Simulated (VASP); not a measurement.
**La3In: structure and properties in VASP**

What structure and properties does r2SCAN give La3In, and how near are they to the measured ones? The steps: relaxing cell and atoms (r2SCAN), single point with fields (r2SCAN), bands along the symmetry lines (r2SCAN), density of states (r2SCAN), volume scan with r2SCAN, fit for r2SCAN and vibrations at Γ (r2SCAN). The start is a cell from a database of measured crystal structures.

Program: VASP 6.6.1. Level of theory: r2SCAN; plane waves and PAW (La, In_d). Results are calculated unless marked as measured.

Experimental background.

“Interstitial anionic electrons involved superconductivity and T-linear resistivity behavior in electride La3In” (2024, arxiv:2410.10443) reports for La3In, cubic Cu3Au type, by powder X-ray diffraction (ground flux-grown single crystals): lattice constant a (cubic lattice parameter) 5.0785 ± 0.0003 Å [measurement temperature not stated; ground flux-grown crystals].

This is a report of a sequence of runs, with most program output left out.

## Step 1: Set-up

Before any relaxation, the start is as follows. The structure is cubic, space group Pm-3m (No. 221). The conventional cell has a = 5.085 Å, b = 5.085 Å, c = 5.085 Å, α = 90.00°, β = 90.00°, γ = 90.00°. La has 8 La at 3.60 Å and 4 In at 3.60 Å nearest. In has 12 La at 3.60 Å nearest. Farther neighbours are not listed.

## Step 2: Relaxing cell and atoms (r2SCAN)

Properties are meant for the cell that this level of theory prefers, so cell and atoms are relaxed first (ISIF = 3) until forces and stress are small; EDIFFG sets the threshold. r2SCAN adds the kinetic-energy density, costs more than a GGA and is run with LASPH.

Contents of INCAR:

```
SYSTEM = La3In
PREC = Accurate
ENCUT = 400
EDIFF = 1E-06
NELM = 100
ISMEAR = 1
SIGMA = 0.2
LREAL = .FALSE.
ALGO = Normal
METAGGA = R2SCAN
LASPH = .TRUE.
NBANDS = 29
LORBIT = 11
LWAVE = .FALSE.
LCHARG = .FALSE.
KPAR = 4
IBRION = 2
NSW = 60
ISIF = 3
EDIFFG = -0.01
```

Contents of POSCAR:

```
La3In
1.0
    5.0854000000      0.0000000000      0.0000000000
    0.0000000000      5.0854000000      0.0000000000
    0.0000000000      0.0000000000      5.0854000000
La In
3 1
Direct
    0.0000000000      0.5000000000      0.5000000000
    0.5000000000      0.0000000000      0.5000000000
    0.5000000000      0.5000000000      0.0000000000
    0.0000000000      0.0000000000      0.0000000000
```

Contents of KPOINTS:

```
Automatic mesh
0
Gamma
5 5 5
0 0 0
```

The projector-augmented-wave data sets are La and In_d (PBE family, release 64).

Launch:

```console
$ mpirun -np 4 vasp_std
```

Elapsed: 36 s, on 4 MPI ranks of Intel Xeon 6975P-C (Granite Rapids), shared host; peak memory 0.95 GiB; 2.3 min of CPU time.

The k-mesh is coarse for a metal. The PAW data sets were made with PBE, which is usual practice but a small mismatch for other functionals. The run keeps the 48 symmetry operations of its start, so it cannot find a distortion of lower symmetry.

Step by step:

```csv
step,energy less that of the first step (eV),largest force (eV/Å),pressure (GPa),volume (Å³)
1,0.0000,0.0000,-0.22,131.52
2,-0.0005,0.0000,0.04,130.66
```

```csv
"conventional cell, symmetrised",before,after,change
a (Å),5.085,5.074,-0.2 %
b (Å),5.085,5.074,-0.2 %
c (Å),5.085,5.074,-0.2 %
volume (Å³/atom),32.88,32.67,-0.6 %
```

The relaxed structure:

```
La In
1.0
     5.07437    0.00000    0.00000
     0.00000    5.07437    0.00000
     0.00000    0.00000    5.07437
La In
3 1
Direct
  0.00000 0.50000 0.50000
  0.50000 0.00000 0.50000
  0.50000 0.50000 0.00000
  0.00000 0.00000 0.00000
```

Numbers from this step:

```
electrons                       : 46
bands                           : 29
irreducible k-points            : 10
symmetry operations             : 48
free energy (TOTEN)             : -113.3594 eV
energy at zero smearing         : -113.3580 eV
Fermi energy                    : 8.303 eV
pressure                        : 0.04237 GPa
metallic                        : yes
SCF cycles over all ionic steps : 25
```

It ends with forces that vanish by symmetry and a pressure of 0.04 GPa. The volume lies -0.6 % from that of the database's start, which holds the thermal and zero-point expansion of its experiment.

## Step 3: Single point with fields (r2SCAN)

A single point on the relaxed cell gives a clean self-consistent state, with density, ELF and potential written out.

INCAR, as its differences from that of step 2:

```diff
@@ -14,7 +14,5 @@
 LWAVE = .FALSE.
-LCHARG = .FALSE.
-KPAR = 4
-IBRION = 2
-NSW = 60
-ISIF = 3
-EDIFFG = -0.01
+LCHARG = .TRUE.
+ISIF = 2
+LELF = .TRUE.
+LVHAR = .TRUE.
```

Contents of POSCAR:

```
La3In
1.0
    5.0743686854      0.0000000000      0.0000000000
    0.0000000000      5.0743686854      0.0000000000
    0.0000000000      0.0000000000      5.0743686854
La In
3 1
Direct
    0.0000000000      0.5000000000      0.5000000000
    0.5000000000      0.0000000000      0.5000000000
    0.5000000000      0.5000000000      0.0000000000
    0.0000000000      0.0000000000      0.0000000000
```

KPOINTS is that of step 2.

Launch:

```console
$ mpirun -np 4 vasp_std
```

It took 17 s on 4 MPI ranks; peak memory 0.61 GiB; 65 s of CPU time.

This step gave:

```
SCF cycles              : 14
bands                   : 32
free energy (TOTEN)     : -113.3593 eV
energy at zero smearing : -113.3578 eV
pressure                : 0.03814 GPa
```

Valence electrons inside each PAW sphere by angular momentum. Sphere charges, by row:

```csv
atom,s (e),p (e),d (e),f (e),tot (e)
La1,2.024,5.592,0.897,0.084,8.597
La2,2.024,5.592,0.897,0.084,8.597
La3,2.024,5.592,0.897,0.084,8.597
In4,0.884,0.808,9.805,0,11.5
```

ELF in the ac plane at fractional y = 0.000, with atoms of La and In within 0.2 Å of it. It is the smooth field of the valence electrons, not physical close to the nuclei.

Ten even steps from '0' (0.02) to '9' (0.85), each cell a mean:
```
01335544554320
23344311244332
33442111113433
55421477631355
65215999972135
53127986995124
53128963895114
54116999994125
65313799852245
34431233212443
33343110124433
02335433454331
00335655564310
```
Columns run along a (5.1 Å), rows up along c (5.1 Å). Atoms in or near the plane, at fractional coordinates: La at (0.50, 0.50), In at (0.00, 0.00).

Electrostatic potential energy in the ac plane at fractional y = 0.000, with atoms of La and In within 0.2 Å of it. With pseudopotentials it is smooth inside the atoms' cores, unlike the true potential.

Ten even steps from '0' (-102 eV) to '9' (3 eV), each cell a mean:
```
13699999999851
46899999999975
89999999999999
99999888899999
99998743589999
99997400168999
99997300058999
99998511378999
99999866789999
99999998999999
78999999999987
24799999999963
02699999999841
```
Columns run along a (5.1 Å; values clipped at the 3rd and 97th percentile), rows up along c (5.1 Å). Atoms in or near the plane, at fractional coordinates: La at (0.50, 0.50), In at (0.00, 0.00).

Valence density in the ac plane at fractional y = 0.000, with atoms of La and In within 0.2 Å of it. It is the smooth field of the valence electrons, not physical close to the nuclei.

Ten steps, logarithmic in the rise over the least value, from '0' (0 e/Å³) to '9' (11 e/Å³), each cell a mean:
```
98521000001368
65311000001246
32111111111122
11111234321111
00013455542000
00014554553100
00024540553100
00013555542100
11012355431001
21111122211112
43211000001134
87421000001257
98521000001379
```
Columns run along a (5.1 Å), rows up along c (5.1 Å). Atoms in or near the plane, at fractional coordinates: La at (0.50, 0.50), In at (0.00, 0.00).

In this run the pressure is 0.04 GPa, small enough to go on.

## Step 4: Bands along the symmetry lines (r2SCAN)

Levels along the symmetry lines show where the bands peak and cross; KPOINTS_OPT computes them in the converged potential.

Contents of INCAR:

```
SYSTEM = La3In
PREC = Accurate
ENCUT = 400
EDIFF = 1E-06
NELM = 100
ISMEAR = 1
SIGMA = 0.2
LREAL = .FALSE.
ALGO = Normal
METAGGA = R2SCAN
LASPH = .TRUE.
NBANDS = 37
LORBIT = 11
LWAVE = .FALSE.
LCHARG = .FALSE.
KPAR = 4
```

POSCAR is that of step 3.

KPOINTS is that of step 3.

Contents of KPOINTS_OPT:

```
Line mode
16
Line-mode
Reciprocal
  0.00000000   0.00000000   0.00000000 GAMMA
  0.00000000   0.50000000   0.00000000 X

  0.00000000   0.50000000   0.00000000 X
  0.50000000   0.50000000   0.00000000 M

  0.50000000   0.50000000   0.00000000 M
  0.00000000   0.00000000   0.00000000 GAMMA

  0.00000000   0.00000000   0.00000000 GAMMA
  0.50000000   0.50000000   0.50000000 R

  0.50000000   0.50000000   0.50000000 R
  0.00000000   0.50000000   0.00000000 X

  0.50000000   0.50000000   0.00000000 M
  0.50000000   0.50000000   0.50000000 R
```

Launch:

```console
$ mpirun -np 4 vasp_std
```

It took 2.6 min on 4 MPI ranks; peak memory 1 GiB.

Spin-orbit coupling is off here; with elements this heavy it splits and shifts levels by tenths of an eV or more.

Numbers from this step:

| Property | Result |
| --- | --- |
| SCF cycles | 15 |
| bands | 37 |
| pressure | 0.04011 GPa |

The electronic bands at the labelled points (eV, zero at the Fermi level; # counts the bands kept):

```csv
point,#3,#4,#5,#6,#7,#8,#9,#10
Γ,-0.92,-0.92,-0.92,-0.87,-0.87,0.79,0.79,0.79
0.53 of the way,-1.71,-0.84,-0.84,-0.75,-0.21,0.79,0.79,0.86
X,-1.42,-0.89,-0.89,-0.58,0.65,1.11,1.26,1.31
0.53 of the way,-1.33,-1.26,-0.89,-0.07,0.30,0.64,1.12,1.23
M,-1.50,-1.50,0.00,0.00,0.14,0.64,1.14,1.14
0.53 of the way,-1.45,-1.20,-1.10,-0.36,-0.17,0.23,1.07,1.23
Γ,-0.92,-0.92,-0.92,-0.87,-0.87,0.79,0.79,0.79
0.53 of the way,-1.23,-0.80,-0.80,0.01,0.01,0.70,1.02,1.02
R,-1.12,-1.12,0.12,0.12,0.12,1.40,1.54,1.54
0.47 of the way,-1.60,-0.74,-0.31,0.01,0.09,0.73,0.79,1.06
X,-1.42,-0.89,-0.89,-0.58,0.65,1.11,1.26,1.31
jump to M,-1.50,-1.50,0.00,0.00,0.14,0.64,1.14,1.14
0.47 of the way,-1.27,-0.83,-0.58,-0.09,-0.09,0.96,1.19,1.19
R,-1.12,-1.12,0.12,0.12,0.12,1.40,1.54,1.54
```

Of the projections kept (La, In), the largest for each band there; the rest of the weight can lie on other orbitals:

```csv
point,#3,#4,#5,#6,#7,#8,#9,#10
Γ,La 0.98,La 0.98,La 0.98,La 0.94,La 0.94,La 0.60,La 0.60,La 0.60
X,La 1.00,La 0.67,La 0.67,La 1.00,La 0.96,La 0.97,La 1.00,La 0.99
M,La 0.56,La 0.56,La 0.98,La 0.98,La 1.00,La 1.00,La 0.99,La 0.99
Γ,La 0.98,La 0.98,La 0.98,La 0.94,La 0.94,La 0.60,La 0.60,La 0.60
R,La 0.98,La 0.98,In 0.56,In 0.56,In 0.56,La 1.00,La 1.00,La 1.00
X,La 1.00,La 0.67,La 0.67,La 1.00,La 0.96,La 0.97,La 1.00,La 0.99
```

There is no gap at this level.

## Step 5: Density of states (r2SCAN)

Here the states are counted by energy and projected on the atoms. The mesh is finer than in the run before.

INCAR, as its differences from that of step 4:

```diff
@@ -5,3 +5,3 @@
 NELM = 100
-ISMEAR = 1
+ISMEAR = -5
 SIGMA = 0.2
@@ -16 +16,2 @@
 KPAR = 4
+NEDOS = 2001
```

POSCAR is that of step 4.

Contents of KPOINTS:

```
Automatic mesh
0
Gamma
7 7 7
0 0 0
```

Launch:

```console
$ mpirun -np 4 vasp_std
```

Elapsed: 33 s, on 4 MPI ranks; peak memory 0.98 GiB.

With tetrahedra the forces and stress of a metal are not exact derivatives of the energy.

Numbers from this step:

* SCF cycles: 14
* irreducible k-points: 20
* free energy (TOTEN): -113.3522 eV
* Fermi energy: 8.280 eV
* pressure: -0.002615 GPa
* DOS at the Fermi level: 8.618 states/eV/cell

The density of states has structure finer than the step of the table below, so its rows give means over 0.5 eV, whole bins alone (the curve runs from -12.0 to 1.93 eV). Peaks (eV: height): total -1.43: 8.73, 0.04: 9.36, 1.14: 11.2, 1.62: 10.5; La d -1.43: 2.04, -0.94: 2.28, 0.04: 3.37, 1.01: 3.30; La f 1.14: 2.96, 1.62: 6.84; In p -2.04: 0.380, -1.43: 0.814, -0.94: 0.691, 0.04: 0.306; In s -5.09: 2.66.

States under -12.0 eV and over 1.9 eV are left out. The density of states by energy, zero at the Fermi level; means over each step; values in states/eV/cell:

```csv
energy (eV),total,La d,La f,In p,In s
-6.5,0,0,0,0,0
-6.0,0.173,0.00398,3.9e-5,3.4e-4,0.0654
-5.5,1.29,0.0533,0.00352,0.00231,0.531
-5.0,2.55,0.0956,0.0123,0.00215,1.12
-4.5,0,0,0,0,0
-4.0,0,0,0,0,0
-3.5,0,0,0,0,0
-3.0,0.00603,0.00163,0,0,1.2e-5
-2.5,0.551,0.103,0.00299,0.0327,0.00282
-2.0,2.67,0.410,0.0175,0.262,0.0131
-1.5,4.27,0.928,0.0703,0.414,0.0144
-1.0,6.30,1.64,0.143,0.564,0.0109
-0.5,3.96,1.30,0.145,0.234,0.00663
0.0,5.10,1.88,0.313,0.145,0.00228
0.5,4.20,1.45,0.544,0.104,0.00611
1.0,8.04,2.44,1.92,0.171,0.0160
1.5,5.70,0.879,3.21,0.0335,0.0113
```

The finer mesh and the other smearing move the Fermi level by -0.02 eV from the 5×5×5 run, a small shift, which tests the Fermi level alone. Of the states within 0.3 eV of the Fermi level, the largest shares in the PAW spheres are La d 37 % and La f 6 %. The rest lies in smaller channels or between the spheres.

## Step 6: Volume scan with r2SCAN

An equation of state needs energies on both sides of the minimum, all on one mesh and cutoff.

Contents of INCAR:

```
SYSTEM = La3In
PREC = Accurate
ENCUT = 400
EDIFF = 1E-06
NELM = 100
ISMEAR = 1
SIGMA = 0.2
LREAL = .FALSE.
ALGO = Normal
METAGGA = R2SCAN
LASPH = .TRUE.
NBANDS = 29
LORBIT = 11
LWAVE = .FALSE.
LCHARG = .FALSE.
KPAR = 4
ISIF = 2
```

Contents of POSCAR:

```
La3In
1.0
    4.9707810747      0.0000000000      0.0000000000
    0.0000000000      4.9707810747      0.0000000000
    0.0000000000      0.0000000000      4.9707810747
La In
3 1
Direct
    0.0000000000      0.5000000000      0.5000000000
    0.5000000000      0.0000000000      0.5000000000
    0.5000000000      0.5000000000      0.0000000000
    0.0000000000      0.0000000000      0.0000000000
```

Contents of KPOINTS:

```
Automatic mesh
0
Gamma
5 5 5
0 0 0
```

Launch:

```console
$ mpirun -np 4 vasp_std
```

It took 14 s on 4 MPI ranks; peak memory 0.77 GiB.

The scan keeps the cell's shape and the fractional positions fixed.

Numbers from this step:

```yaml
bands: 29
irreducible_k_points: 10
free_energy_toten: -113.2909 eV
energy_at_zero_smearing: -113.2855 eV
fermi_energy: 8.974 eV
pressure: 2.820 GPa
```

The pressure here is 2.82 GPa.

## Step 7: Volume scan with r2SCAN (run 2)

INCAR is that of step 6.

Contents of POSCAR:

```
La3In
1.0
    5.0057877286      0.0000000000      0.0000000000
    0.0000000000      5.0057877286      0.0000000000
    0.0000000000      0.0000000000      5.0057877286
La In
3 1
Direct
    0.0000000000      0.5000000000      0.5000000000
    0.5000000000      0.0000000000      0.5000000000
    0.5000000000      0.5000000000      0.0000000000
    0.0000000000      0.0000000000      0.0000000000
```

KPOINTS is that of step 6.

Launch:

```console
$ mpirun -np 4 vasp_std
```

Run time: 19 s. Hardware: 4 MPI ranks; peak memory 0.9 GiB; 74 s of CPU time.

Numbers from this step:

```yaml
free_energy_toten: -113.3290 eV
energy_at_zero_smearing: -113.3249 eV
fermi_energy: 8.742 eV
pressure: 1.815 GPa
```

The pressure falls from 2.82 to 1.81 GPa.

The run ends at a pressure of 1.81 GPa.

## Step 8: Volume scan with r2SCAN (run 3)

INCAR is that of step 7.

Contents of POSCAR:

```
La3In
1.0
    5.0403114936      0.0000000000      0.0000000000
    0.0000000000      5.0403114936      0.0000000000
    0.0000000000      0.0000000000      5.0403114936
La In
3 1
Direct
    0.0000000000      0.5000000000      0.5000000000
    0.5000000000      0.0000000000      0.5000000000
    0.5000000000      0.5000000000      0.0000000000
    0.0000000000      0.0000000000      0.0000000000
```

KPOINTS is that of step 7.

Launch:

```console
$ mpirun -np 4 vasp_std
```

Run time: 22 s. Hardware: 4 MPI ranks; peak memory 0.9 GiB; 83 s of CPU time.

The pressure falls from 1.81 to 0.89 GPa.

The run ends at a pressure of 0.89 GPa.

## Step 9: Volume scan with r2SCAN (run 4)

INCAR is that of step 8.

Contents of POSCAR:

```
La3In
1.0
    5.0743686854      0.0000000000      0.0000000000
    0.0000000000      5.0743686854      0.0000000000
    0.0000000000      0.0000000000      5.0743686854
La In
3 1
Direct
    0.0000000000      0.5000000000      0.5000000000
    0.5000000000      0.0000000000      0.5000000000
    0.5000000000      0.5000000000      0.0000000000
    0.0000000000      0.0000000000      0.0000000000
```

KPOINTS is that of step 8.

Launch:

```console
$ mpirun -np 4 vasp_std
```

The job ended after 22 s (4 MPI ranks; peak memory 0.92 GiB).

The pressure falls from 0.89 to 0.04 GPa.

The run ends at a pressure of 0.04 GPa.

## Step 10: Volume scan with r2SCAN (run 5)

INCAR is that of step 9.

Contents of POSCAR:

```
La3In
1.0
    5.1079747554      0.0000000000      0.0000000000
    0.0000000000      5.1079747554      0.0000000000
    0.0000000000      0.0000000000      5.1079747554
La In
3 1
Direct
    0.0000000000      0.5000000000      0.5000000000
    0.5000000000      0.0000000000      0.5000000000
    0.5000000000      0.5000000000      0.0000000000
    0.0000000000      0.0000000000      0.0000000000
```

KPOINTS is that of step 9.

Launch:

```console
$ mpirun -np 4 vasp_std
```

Run time: 22 s. Hardware: 4 MPI ranks; peak memory 0.92 GiB.

The pressure falls from 0.04 to -0.73 GPa.

The run ends at a pressure of -0.73 GPa.

## Step 11: Volume scan with r2SCAN (run 6)

INCAR is that of step 10.

Contents of POSCAR:

```
La3In
1.0
    5.1411443521      0.0000000000      0.0000000000
    0.0000000000      5.1411443521      0.0000000000
    0.0000000000      0.0000000000      5.1411443521
La In
3 1
Direct
    0.0000000000      0.5000000000      0.5000000000
    0.5000000000      0.0000000000      0.5000000000
    0.5000000000      0.5000000000      0.0000000000
    0.0000000000      0.0000000000      0.0000000000
```

KPOINTS is that of step 10.

Launch:

```console
$ mpirun -np 4 vasp_std
```

Wall time 18 s (4 MPI ranks); peak memory 0.9 GiB; 71 s of CPU time.

The pressure falls from -0.73 to -1.44 GPa.

The run ends at a pressure of -1.44 GPa.

(Part 1 of 2 ends here.)

[Lines on the potential files, build, host, timing and source positions are cut from VASP's logs without a mark.]

[Logs are printed without paths, hosts, clocks, repeated set-up lines and the standing remarks that a program may print on its own settings, such as how far it seeks lower states.]

[Hosts, paths, dates, database ids (printed as entryN), source tags and the programs' standing remarks are cut or masked in the printed files.]

[A measured line is paired with the nearest computed mode of its activity, which favours agreement.]

[In band tables of VASP the shares of atoms and orbitals are scaled to a sum of 1 inside the atoms' spheres.]
